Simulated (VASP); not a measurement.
# TiAu (P-6m2) in VASP: a series of runs

TiAu is run at these levels: PBEsol+D4; tasks: relaxation of cell and atoms.

Everything below comes from runs of VASP 6.6.1. Logs are shortened: lines on timing, memory, paths and dates and some standing lists are left out, and cuts for length are marked.

## (1) The cell of the first run

It takes space group P-6m2 (No. 187, hexagonal). Conventional cell: a = 2.986 Å, b = 2.986 Å, c = 4.554 Å, α = 90.00°, β = 90.00°, γ = 120.00°. Within 3.8 Å of Ti (site symmetry -6m2) lie 6 Au at 2.86 Å and 6 Ti at 2.99 Å. Within 3.8 Å of Au (site symmetry -6m2) lie 6 Ti at 2.86 Å and 6 Au at 2.99 Å.

## (2) Relaxation of cell and atoms, PBEsol+D4, target pressure 10 GPa, at which the enthalpy is minimised

Contents of INCAR:

```
SYSTEM = TiAu
ALGO = Normal
EDIFF = 1E-6
EDIFFG = -0.01
ENCUT = 600
GGA = PS
IBRION = 2
ISIF = 3
ISMEAR = -1
IVDW = 13
LASPH = .True.
LCHARG = .False.
LREAL = .False.
LWAVE = .False.
NELM = 100
NSW = 50
PREC = Accurate
PSTRESS = 100.0
SIGMA = 0.1
```

Contents of KPOINTS:

```
k-points
0
Gamma
  9 9 5
  0 0 0
```

Contents of POSCAR:

```
TiAu
1.0
    2.9864800000      0.0000000000      0.0000000000
   -1.4932400000      2.5863600000      0.0000000000
    0.0000000000      0.0000000000      4.5540200000
Ti Au
1 1
Direct
    0.0000000000      0.0000000000      0.0000000000
    0.3333333333      0.6666666667      0.5000000000
```

Potentials or basis: VASP PAW PBE potentials, release 64 (Ti_sv, Au).

On the command line:

```console
$ cat potpaw_PBE.64/Ti_sv/POTCAR potpaw_PBE.64/Au/POTCAR > POTCAR
$ mpirun -np 1 vasp_std > vasp.out
```

OUTCAR:

```text
SYSTEM = TiAu
   EDIFF = 1E-6
   EDIFFG = -0.01
   ENCUT = 600
   GGA = PS
   IBRION = 2
   ISIF = 3
   ISMEAR = -1
   IVDW = 13
   LASPH = .True.
   LREAL = .False.
   NELM = 100
   NSW = 50
   PREC = Accurate
   PSTRESS = 100.0

 ion  position               nearest neighbor table
   1  0.000  0.000  0.000-   2 2.86   2 2.86   2 2.86   2 2.86   2 2.86   2 2.86
   2  0.333  0.667  0.500-   1 2.86   1 2.86   1 2.86   1 2.86   1 2.86   1 2.86

  LATTYP: Found a hexagonal cell.
 ALAT       =     2.9864800000
 C/A-ratio  =     1.5248787871

  Lattice vectors:

 A1 = (   2.9864800000,   0.0000000000,   0.0000000000)
 A2 = (  -1.4932400000,   2.5863600000,   0.0000000000)
 A3 = (   0.0000000000,   0.0000000000,   4.5540200000)

Analysis of symmetry for initial positions (statically):
=====================================================================
 Subroutine PRICEL returns:
 Original cell was already a primitive cell.

 Routine SETGRP: Setting up the symmetry group for a
 hexagonal supercell.

 Subroutine GETGRP returns: Found 12 space group operations
 (whereof 12 operations were pure point group operations)
 out of a pool of 24 trial point group operations.

The static configuration has the point symmetry D_3h.

Analysis of symmetry for dynamics (positions and initial velocities):
=====================================================================
 Subroutine PRICEL returns:
 Original cell was already a primitive cell.

 Routine SETGRP: Setting up the symmetry group for a
 hexagonal supercell.

 Subroutine GETGRP returns: Found 12 space group operations
 (whereof 12 operations were pure point group operations)
 out of a pool of 24 trial point group operations.

The dynamic configuration has the point symmetry D_3h.

 Subroutine INISYM returns: Found 12 space group operations
 (whereof 12 operations are pure point group operations),
 and found     1 'primitive' translations

----------------------------------------------------------------------------------------

                                     Primitive cell

  volume of cell :      35.1758

  direct lattice vectors                    reciprocal lattice vectors
     2.986480000  0.000000000  0.000000000     0.334842356  0.193321889  0.000000000
    -1.493240000  2.586360000  0.000000000     0.000000000  0.386643777  0.000000000
     0.000000000  0.000000000  4.554020000     0.000000000  0.000000000  0.219586212

  length of vectors
     2.986480000  2.986473463  4.554020000     0.386642931  0.386643777  0.219586212

  position of ions in fractional coordinates (direct lattice)
     0.000000000  0.000000000  0.000000000
     0.333333333  0.666666667  0.500000000

  ion indices of the primitive-cell ions
   primitive index   ion index
                 1           1
                 2           2

----------------------------------------------------------------------------------------

 KPOINTS: k-points

Automatic generation of k-mesh.
 Grid dimensions read from file:
 generate k-points for:    9    9    5

 Generating k-lattice:

  Cartesian coordinates                     Fractional coordinates (reciprocal lattice)
     0.037204706  0.021480210  0.000000000     0.111111111  0.000000000  0.000000000
     0.000000000  0.042960420  0.000000000     0.000000000  0.111111111  0.000000000
     0.000000000  0.000000000  0.043917242     0.000000000  0.000000000  0.200000000

  Length of vectors
     0.042960326  0.042960420  0.043917242

  Shift w.r.t. Gamma in fractional coordinates (k-lattice)
     0.000000000  0.000000000  0.000000000

 Subroutine IBZKPT returns following result:
 ===========================================

 Found     36 irreducible k-points:

 Following reciprocal coordinates:
            Coordinates               Weight
  0.000000  0.000000  0.000000      1.000000
  0.111111  0.000000  0.000000      6.000000
  0.222222  0.000000  0.000000      6.000000
  0.333333  0.000000  0.000000      6.000000
  0.444444  0.000000  0.000000      6.000000
  0.111111  0.111111  0.000000      6.000000
[... 16 lines left out ...]
  0.333333  0.222222  0.200000     24.000000
  0.333333  0.333333  0.200000      4.000000
 [... further k-points ...]
   k-points           NKPTS =     36   k-points in BZ     NKDIM =     36   number of bands    NBANDS=     15
   number of dos      NEDOS =    301   number of ions     NIONS =      2
   total plane-waves  NPLWV =  20736
   dimension x,y,z NGX =    24 NGY =   24 NGZ =   36
   dimension x,y,z NGXF=    48 NGYF=   48 NGZF=   72
   ions per type =               1   1
   NGX,Y,Z   is equivalent  to a cutoff of  13.36, 13.36, 13.14 a.u.
   NGXF,Y,Z  is equivalent  to a cutoff of  26.72, 26.72, 26.28 a.u.
 SYSTEM =  TiAu
   PREC   = accura    normal or accurate (medium, high low for compatibility)
   ISTART =      0    job   : 0-new  1-cont  2-samecut
   ICHARG =      2    charge: 1-file 2-atom 10-const
   ISPIN  =      1    spin polarized calculation?
   LNONCOLLINEAR =      F non collinear calculations
   LSORBIT =      F    spin-orbit coupling
   LASPH  =      T    aspherical Exc in radial PAW
   ENCUT  =  600.0 eV  44.10 Ry    6.64 a.u.   5.96  5.96  9.10*2*pi/ulx,y,z
   NELM   =    100;   NELMIN=  2; NELMDL= -5     # of ELM steps
   EDIFF  = 0.1E-05   stopping-criterion for ELM
   LREAL  =      F    real-space projection
   EDIFFG = -.1E-01   stopping-criterion for IOM
   NSW    =     50    number of steps for IOM
   IBRION =      2    ionic relax: 0-MD 1-quasi-New 2-CG
   NFREE  =      1    steps in history (QN), initial steepest desc. (CG)
   ISIF   =      3    stress and relaxation
   ISYM   =      2    0-nonsym 1-usesym 2-fastsym
   POTIM  = 0.5000    time-step for ionic-motion
   TEBEG  =    0.0;   TEEND  =   0.0 temperature during run
   PSTRESS=  100.0 pullay stress
   NELECT =      23.0000    total number of electrons
   NUPDOWN=      -1.0000    fix difference up-down
   EMIN   =  10.00;   EMAX   =-10.00  energy-range for DOS
   EFERMI =   0.00;   METHOD = LEGACY
   ISMEAR =    -1;   SIGMA  =   0.10  broadening in eV -4-tet -1-fermi 0-gaus
   EFERMI_NEDOS =   21; number of points for ismear=-14 and -15
   IALGO  =     38    algorithm
   IMIX   =      4    mixing-type and parameters
     AMIX     =   0.40;   BMIX     =  1.00
     AMIX_MAG =   1.60;   BMIX_MAG =  1.00
  volume/ion in A,a.u.               =      17.59       118.69
  Fermi-wavevector in a.u.,A,eV,Ry     =   1.420920  2.685149 27.470345  2.019013
  Thomas-Fermi vector in A             =   2.541784
   LORBIT       =      0    0 simple, 1 ext, 2 COOP (PROOUT), +10 PAW based schemes
   GGA     = PS    functional components
   LHFCALC =     F    Hartree Fock is set to
   AEXX    =    0.0000 exact exchange contribution
   IVDW    =    13    specifies the selected vdW correction
   LEPSILON=     F    determine dielectric tensor
   LRPA    =     F    only Hartree local field effects (RPA)
 conjugate gradient relaxation of ions
 non-spin polarized calculation
  energy-cutoff  :      600.00
  volume of cell :       35.18
 maximum number of plane-waves:      1200
 NGX is ok and might be reduce to    24
   NGX = 11   NGY = 11   NGZ = 19

--------------------------------------- Ionic step        1  -------------------------------------------

 number of electron      23.0000011 magnetization

 Free energy of the ion-electron system (eV)
  ---------------------------------------------------
  ext. energy  EPLUGINS =         0.00000000
  ---------------------------------------------------
  free energy    TOTEN  =       -12.61555213 eV

  energy without entropy =      -12.51508197  energy(sigma->0) =      -12.56531705

 E-fermi :   8.6980     XC(G=0): -12.1361

 val. band max:        8.6714415672   @ k =   0.3333   0.2222   0.2000
 cond. band min:       8.7037814893   @ k =   0.2222   0.1111   0.4000
 fundamental gap:      0.0323399221
 Fermi energy:         8.6980035052

 k-point     1 :       0.0000    0.0000    0.0000
  band No.  band energies     occupation
      1     -48.1255      2.00000
      2     -24.5715      2.00000
      3     -24.2012      2.00000
      4     -24.2012      2.00000
      5       0.0751      2.00000
      6       2.6323      2.00000
      7       4.0203      2.00000
      8       4.0204      2.00000
      9       4.9662      2.00000
     10       4.9662      2.00000
     11       7.7640      1.99982
     12       8.7897      0.57097
     13       9.5092      0.00060
     14       9.5092      0.00060
[... 401 lines left out ...]
      2     -24.5080      2.00000
      3     -24.4800      2.00000
      4     -24.4763      2.00000
      5       3.3260      2.00000
      6       3.4855      2.00000
      7       3.8448      2.00000
      8       3.8484      2.00000
      9       3.9301      2.00000
     10       8.2654      1.97391
     11       8.4406      1.85831
     12       8.5655      1.58013
     13       9.7505      0.00005
     14      10.0837      0.00000
     15      12.1992      0.00000

 [... further k-points ...]

------------------------ aborting loop because EDIFF is reached ----------------------------------------

  DFT-D4 for vdW energy calculation

  Edisp (eV):   -0.47548
[... 113 lines left out ...]
  energy  without entropy=      -13.0277218574  energy(sigma->0) =      -13.07556519

  enthalpy is  TOTEN    =       -11.1739458146 eV   P V=        1.9494626985

[... ionic steps 4 to 8 ...]

--------------------------------------- Ionic step        9  -------------------------------------------

 number of electron      23.0000004 magnetization

------------------------ aborting loop because EDIFF is reached ----------------------------------------
[... 79 lines left out ...]
--------------------------------------- Ionic step       11  -------------------------------------------

 number of electron      23.0000005 magnetization

 Free energy of the ion-electron system (eV)
  ---------------------------------------------------
  ext. energy  EPLUGINS =         0.00000000
  ---------------------------------------------------
  free energy    TOTEN  =       -12.57640435 eV

  energy without entropy =      -12.49492370  energy(sigma->0) =      -12.53566403

 E-fermi :  10.5879     XC(G=0): -12.8942

 val. band max:       10.5552642011   @ k =   0.3333   0.3333   0.2000
 cond. band min:      10.5978707666   @ k =   0.2222   0.0000   0.2000
 fundamental gap:      0.0426065655
 Fermi energy:        10.5879170221

 k-point     1 :       0.0000    0.0000    0.0000
  band No.  band energies     occupation
      1     -45.8310      2.00000
      2     -22.2859      2.00000
      3     -21.7515      2.00000
      4     -21.7515      2.00000
      5       0.7596      2.00000
      6       3.6635      2.00000
      7       5.1983      2.00000
      8       5.1983      2.00000
      9       6.7287      2.00000
     10       6.7287      2.00000
     11       9.2542      2.00000
     12      10.0843      1.98709
     13      11.6288      0.00006
     14      11.6289      0.00006
[... 401 lines left out ...]
      2     -22.2814      2.00000
      3     -22.2750      2.00000
      4     -22.1528      2.00000
      5       4.4590      2.00000
      6       4.6273      2.00000
      7       5.0056      2.00000
      8       5.0296      2.00000
      9       5.3144      2.00000
     10      10.1668      1.97076
     11      10.5553      1.16183
     12      10.7140      0.44149
     13      11.7730      0.00001
     14      12.4553      0.00000
     15      14.8739      0.00000

 [... further k-points ...]

------------------------ aborting loop because EDIFF is reached ----------------------------------------

  DFT-D4 for vdW energy calculation

  Edisp (eV):   -0.54065
[... 29 lines left out ...]
  energy  without entropy=      -13.0355780257  energy(sigma->0) =      -13.07631835

  enthalpy is  TOTEN    =       -11.2043235418 eV   P V=        1.9127351369

 reached required accuracy - stopping structural energy minimisation
```

Run time: 60 s. Hardware: 1 thread of Intel Xeon 6975P-C (Granite Rapids), shared host; peak memory 0.19 GiB.

What came out:

| Quantity | Value |
| --- | --- |
| Free energy | -13.1171 eV |
| Relaxed volume | 15.32 Å³/atom |
| Relaxed cell | a = 2.793 Å, b = 2.793 Å, c = 4.535 Å, α = 90.00°, β = 90.00°, γ = 120.00° |
| Space group after relaxing (to 0.05 Å) | P-6m2 (No. 187) |
| Energy change on relaxing (the enthalpy is what falls) | -13.0 meV/atom |
| Ionic steps | 11 |
| Pressure after relaxing | 10.0 GPa |
| Dispersion energy per atom | -0.270 eV |

Step by step:
```
step  energy change (eV)  largest force (eV/Å)  pressure (GPa)  volume (Å³)
   1              0.0000                0.0000           -9.20        35.18
   2              1.1923                0.0000           69.77        25.50
   3             -0.0324                0.0000            8.56        31.23
   4             -0.0227                0.0000            9.61        31.06
   5             -0.0178                0.0000           10.13        30.99
   6             -0.0244                0.0000           10.19        30.81
   7             -0.0168                0.0000           10.90        30.50
   8             -0.0186                0.0000           10.85        30.53
   9             -0.0179                0.0000           10.81        30.52
  10             -0.0410                0.0000            8.27        30.91
  11             -0.0260                0.0000           10.00        30.65
```

Final structure:
```
Ti Au
1.0
     2.79341    0.00000    0.00000
    -1.39670    2.41915    0.00000
     0.00000    0.00000    4.53490
Ti Au
1 1
Direct
  0.00000 0.00000 0.00000
  0.33333 0.66667 0.50000
```

Caveat: the cell is relaxed towards a set pressure, so the enthalpy falls and the energy may rise; the PAW data sets were made with another functional, which shifts forces and pressure a little; spin-orbit coupling is left out, which moves the levels of the heavy elements; pairwise dispersion overbinds metals, which lowers pressure and volume.

(Continued in part 2 of 2.)
